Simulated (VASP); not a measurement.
# ZrS2: structure and properties in VASP, part 2 of 2

Aim: relax ZrS2 with LDA, compute its properties on that cell and hold them against experiment. The start is a computed cell from the Materials Project.

VASP 6.6.1; LDA; plane waves and PAW (Zr_sv, S).

So far, gap on the k-mesh (eV): step 2 (relaxing cell and atoms (LDA)) 0.513; step 3 (second relaxation) 0.514; step 6 (density of states (LDA)) 0.476; step 7 (zone-centre phonons (LDA)) 0.513.

## Step 8: Volume scan with LDA, volume scale 0.94

An equation of state needs energies on both sides of the minimum, all on one mesh and cutoff.

Input file INCAR:

```
SYSTEM = ZrS2
PREC = Accurate
ENCUT = 400
EDIFF = 1E-06
NELM = 100
ISMEAR = 0
SIGMA = 0.05
LREAL = .FALSE.
ALGO = Normal
GGA = CA
NBANDS = 18
LORBIT = 11
LWAVE = .FALSE.
LCHARG = .FALSE.
KPAR = 2
ISIF = 2
```

Input file POSCAR:

```
ZrS2
1.0
    3.5231841049      0.0000000000      0.0000000000
   -1.7615920525      3.0511669370      0.0000000000
    0.0000000000      0.0000000000      5.5230099038
Zr S
1 2
Direct
    0.0000000000      0.0000000000      0.0000000000
    0.6666666700      0.3333333300      0.7424126878
    0.3333333300      0.6666666700      0.2575873122
```

Input file KPOINTS:

```
Automatic mesh
0
Gamma
7 7 4
0 0 0
```

PAW data sets: Zr_sv and S (LDA family, release 64).

On the command line:

```
$ mpirun -np 2 vasp_std
```

It took 17 s on 2 MPI ranks of Intel Xeon Platinum 8488C (Sapphire Rapids), shared host; peak memory 0.26 GiB.

The scan keeps the cell's shape and the fractional positions fixed.

This step gave:

* free energy (TOTEN): -23.30 eV
* Fermi energy: 6.491 eV
* pressure: 7.528 GPa
* gap on the k-mesh: 0.4349 eV
* least direct gap on the k-mesh: 1.269 eV

Force by atom:

```csv
atom,x (eV/Å),y (eV/Å),z (eV/Å),size
Zr1,0.000,0.000,0.000,0.000
S2,0.000,0.000,-0.797,0.797
S3,0.000,0.000,0.797,0.797
```

The pressure here is 7.53 GPa.

## Step 9: Volume scan with LDA, volume scale 0.96

INCAR is that of step 8.

Input file POSCAR:

```
ZrS2
1.0
    3.5479960781      0.0000000000      0.0000000000
   -1.7739980390      3.0726547361      0.0000000000
    0.0000000000      0.0000000000      5.5619056212
Zr S
1 2
Direct
    0.0000000000      0.0000000000      0.0000000000
    0.6666666700      0.3333333300      0.7424126878
    0.3333333300      0.6666666700      0.2575873122
```

KPOINTS is that of step 8.

On the command line:

```
$ mpirun -np 2 vasp_std
```

Elapsed: 16 s, on 2 MPI ranks; peak memory 0.26 GiB; 19 s of CPU time.

Numbers from this step:

```yaml
free_energy_toten: -23.35 eV
fermi_energy: 6.267 eV
pressure: 4.762 GPa
gap_on_the_k_mesh: 0.4632 eV
least_direct_gap_on_the_k_mesh: 1.272 eV
```

Force by atom:

| atom | x (eV/Å) | y (eV/Å) | z (eV/Å) | size |
| --- | --- | --- | --- | --- |
| Zr1 | 0.000 | 0.000 | 0.000 | 0.000 |
| S2 | 0.000 | 0.000 | -0.510 | 0.510 |
| S3 | 0.000 | 0.000 | 0.510 | 0.510 |

The pressure falls from 7.53 to 4.76 GPa.

The run ends at a pressure of 4.76 GPa, with forces up to 0.51 eV/Å.

## Step 10: Volume scan with LDA, volume scale 0.98

INCAR is that of step 9.

Input file POSCAR:

```
ZrS2
1.0
    3.5724657898      0.0000000000      0.0000000000
   -1.7862328949      3.0938461280      0.0000000000
    0.0000000000      0.0000000000      5.6002648032
Zr S
1 2
Direct
    0.0000000000      0.0000000000      0.0000000000
    0.6666666700      0.3333333300      0.7424126878
    0.3333333300      0.6666666700      0.2575873122
```

KPOINTS is that of step 9.

On the command line:

```
$ mpirun -np 2 vasp_std
```

Wall time 17 s (2 MPI ranks); peak memory 0.27 GiB.

The pressure falls from 4.76 to 2.26 GPa.

The run ends at a pressure of 2.26 GPa, with forces up to 0.24 eV/Å.

## Step 11: Volume scan with LDA, volume scale 1

INCAR is that of step 10.

Input file POSCAR:

```
ZrS2
1.0
    3.5966048044      0.0000000000      0.0000000000
   -1.7983024022      3.1147511279      0.0000000000
    0.0000000000      0.0000000000      5.6381055781
Zr S
1 2
Direct
    0.0000000000      0.0000000000      0.0000000000
    0.6666666700      0.3333333300      0.7424126878
    0.3333333300      0.6666666700      0.2575873122
```

KPOINTS is that of step 10.

On the command line:

```
$ mpirun -np 2 vasp_std
```

Run time: 18 s. Hardware: 2 MPI ranks; peak memory 0.27 GiB.

The pressure falls from 2.26 to 0.00 GPa.

The run ends at a pressure of 0.00 GPa, with forces up to 0.0057 eV/Å.

## Step 12: Volume scan with LDA, volume scale 1.02

INCAR is that of step 11.

Input file POSCAR:

```
ZrS2
1.0
    3.6204240734      0.0000000000      0.0000000000
   -1.8102120367      3.1353792200      0.0000000000
    0.0000000000      0.0000000000      5.6754451138
Zr S
1 2
Direct
    0.0000000000      0.0000000000      0.0000000000
    0.6666666700      0.3333333300      0.7424126878
    0.3333333300      0.6666666700      0.2575873122
```

KPOINTS is that of step 11.

On the command line:

```
$ mpirun -np 2 vasp_std
```

It took 17 s on 2 MPI ranks; peak memory 0.26 GiB; 22 s of CPU time.

The pressure falls from 0.00 to -2.05 GPa.

The run ends at a pressure of -2.05 GPa, with forces up to 0.24 eV/Å.

## Step 13: Volume scan with LDA, volume scale 1.04

INCAR is that of step 12.

Input file POSCAR:

```
ZrS2
1.0
    3.6439339794      0.0000000000      0.0000000000
   -1.8219669897      3.1557393958      0.0000000000
    0.0000000000      0.0000000000      5.7122996862
Zr S
1 2
Direct
    0.0000000000      0.0000000000      0.0000000000
    0.6666666700      0.3333333300      0.7424126878
    0.3333333300      0.6666666700      0.2575873122
```

KPOINTS is that of step 12.

On the command line:

```
$ mpirun -np 2 vasp_std
```

Wall time 17 s (2 MPI ranks); peak memory 0.26 GiB.

The pressure falls from -2.05 to -3.90 GPa.

The run ends at a pressure of -3.90 GPa, with forces up to 0.45 eV/Å.

## Step 14: Volume scan with LDA, volume scale 1.06

A prediction first. A parabola through the 6 pressures of evenly scaled cells so far, P = -0.01 -107.9 t +224 t² GPa with t = ln(V/V₁) and V₁ the volume at scale 1, gives -5.53 GPa at t = +0.0583.

INCAR is that of step 13.

Input file POSCAR:

```
ZrS2
1.0
    3.6671443758      0.0000000000      0.0000000000
   -1.8335721879      3.1758401887      0.0000000000
    0.0000000000      0.0000000000      5.7486847416
Zr S
1 2
Direct
    0.0000000000      0.0000000000      0.0000000000
    0.6666666700      0.3333333300      0.7424126878
    0.3333333300      0.6666666700      0.2575873122
```

KPOINTS is that of step 13.

On the command line:

```
$ mpirun -np 2 vasp_std
```

Run time: 17 s. Hardware: 2 MPI ranks; peak memory 0.27 GiB.

The pressure falls from -3.90 to -5.57 GPa. The parabola predicted -5.53 GPa, +0.04 GPa off.

## Step 15: Side by side

Times are for 2 MPI ranks of Intel Xeon Platinum 8488C (Sapphire Rapids), shared host. The runs compared:

```
no.  volume scale  energy above the lowest point (meV/atom)  pressure (GPa)  gap on the k-mesh (eV)  time  memory (GiB)
  1          0.94                                      29.1           7.528                  0.4349  17 s          0.26
  2          0.96                                     12.68           4.762                  0.4632  16 s          0.26
  3          0.98                                      3.19           2.258                  0.4892  17 s          0.27
  4             1                                         0       -0.003628                  0.5136  18 s          0.27
  5          1.02                                      2.45          -2.050                  0.5358  17 s          0.26
  6          1.04                                     10.03          -3.900                  0.5563  17 s          0.26
  7          1.06                                     22.25          -5.572                  0.5751  17 s          0.27
```

## Step 16: Fit for LDA

This step: Birch-Murnaghan fit, LDA; plane waves and PAW (VASP 6.6.1).

This step runs nothing: it gathers the runs above.

Numbers from this step:

```yaml
pressure_derivative_of_the_bulk_modulus: 4.062
r_m_s_error_of_the_fit: 3.91e-6 eV/atom
minimum_inside_the_sampled_range: yes
bulk_modulus: 107.3 GPa
equilibrium_volume_of_the_fit: 21.07 Å³/atom
```

Energy above the fitted minimum against volume:

```
volume (Å³/atom)  energy above the fitted minimum (eV/atom)
           19.79                                     0.0291
           20.21                                     0.0127
           20.63                                    0.00321
           21.05                                     1.4e-5
           21.47                                    0.00247
           21.90                                     0.0100
           22.32                                     0.0223
```

The fitted volume lies +0.10 % from the relaxed one. The atoms bear forces along the scan, since they were held; freeing them would lower the modulus.

## Step 17: Results

| Quantity | Value |
| --- | --- |
| relaxed volume | 21.05 Å³/atom |
| relaxed conventional cell a, b, c | 3.597, 3.597, 5.638 Å; angles 90.0, 90.0, 120.0° |
| space group after relaxing, within 0.02 Å | P-3m1 (No. 164) |
| band gap | 0.441 eV, indirect (least direct gap of that run 1.27 eV) |
| gap among the points of the DOS mesh alone, an upper bound | 0.476 eV |
| highest zone-centre mode | 327 cm⁻¹ |
| bulk modulus from the fit | 107 GPa |
| volume from the fit | 21.1 Å³/atom |

What this shows: With LDA, ZrS2 relaxes to 21.05 Å³/atom in space group P-3m1 (held by the symmetry of the run), has an indirect gap of 0.441 eV and has a bulk modulus of 107 GPa at fixed shape and positions, an upper bound. Zone-centre phonons (LDA): The principal values of the ionic part of the static dielectric tensor are 1.02, 46.99 and 46.99. Zone-centre phonons (LDA): Mean Born effective charge: Zr1 5.88, S2 -2.94 e. Zone-centre phonons (LDA): The strongest infrared line lies at 160 cm⁻¹. Zone-centre phonons (LDA): The highest mode in this list at Γ, 326.6 cm⁻¹, has its largest share on S (59 % of the kinetic energy). Semilocal functionals usually underestimate gaps. Spin-orbit coupling is left out; it would split some degenerate bands. Modes at Γ alone can't show that the crystal is stable at other wave vectors, and the LO-TO splitting is not included. The bonds form layers, and without a dispersion term the spacing between them, and what depends on it, is unreliable. No search among competing phases was made, and a listed structure need not be the one stable at ambient conditions. All values are for a static lattice at zero temperature.

Computed beside measured:

| quantity | measured | LDA |
| --- | --- | --- |
| lattice constant a (Å) | 3.663 | 3.597 (-1.8 %) |
| lattice constant c (Å) | 5.821 | 5.638 (-3.1 %) |
| band gap (least gap) (eV) | 1.68 | 0.44 (-1.24 eV) |
| Raman mode, Eg in-plane (cm⁻¹) | 248.8 | 255 (+2.6 %) |
| Raman mode, A1g out-of-plane (cm⁻¹) | 332.7 | 322 (-3.3 %) |

Measured values from arxiv:2212.01429 (2022), arxiv:2210.12074 (2022) and pmc:11193816 (2024).

How well it matches: The lattice constant a is off by -1.8 %: a clear miss. The lattice constant c is off by -3.1 %: a clear miss. The band gap is off by -1.24 eV: a clear miss. Local and semilocal functionals usually give gaps below the measured ones. Zero-point and thermal motion shift the measured gap. The Raman mode is off by +2.6 %: good agreement. The Raman mode is off by -3.3 %: fair agreement. The grades are ours: good and fair within 0.7 and 1.5 % for the lattice constant a, 0.8 and 2 % for the lattice constant c and 3 and 7 % for the Raman mode. Zero-point motion and thermal expansion are not in the computed lattice constants and Raman mode.

[Lines on the potential files, build, host, timing and source positions are cut from VASP's logs without a mark.]

[Logs are printed without paths, hosts, clocks, repeated set-up lines and the standing remarks that a program may print on its own settings, such as how far it seeks lower states.]

[Hosts, paths, dates, database ids (printed as entryN), source tags and the programs' standing remarks are cut or masked in the printed files.]

[A measured line is paired with the nearest computed mode of its activity, which favours agreement.]

[In band tables of VASP the shares of atoms and orbitals are scaled to a sum of 1 inside the atoms' spheres.]
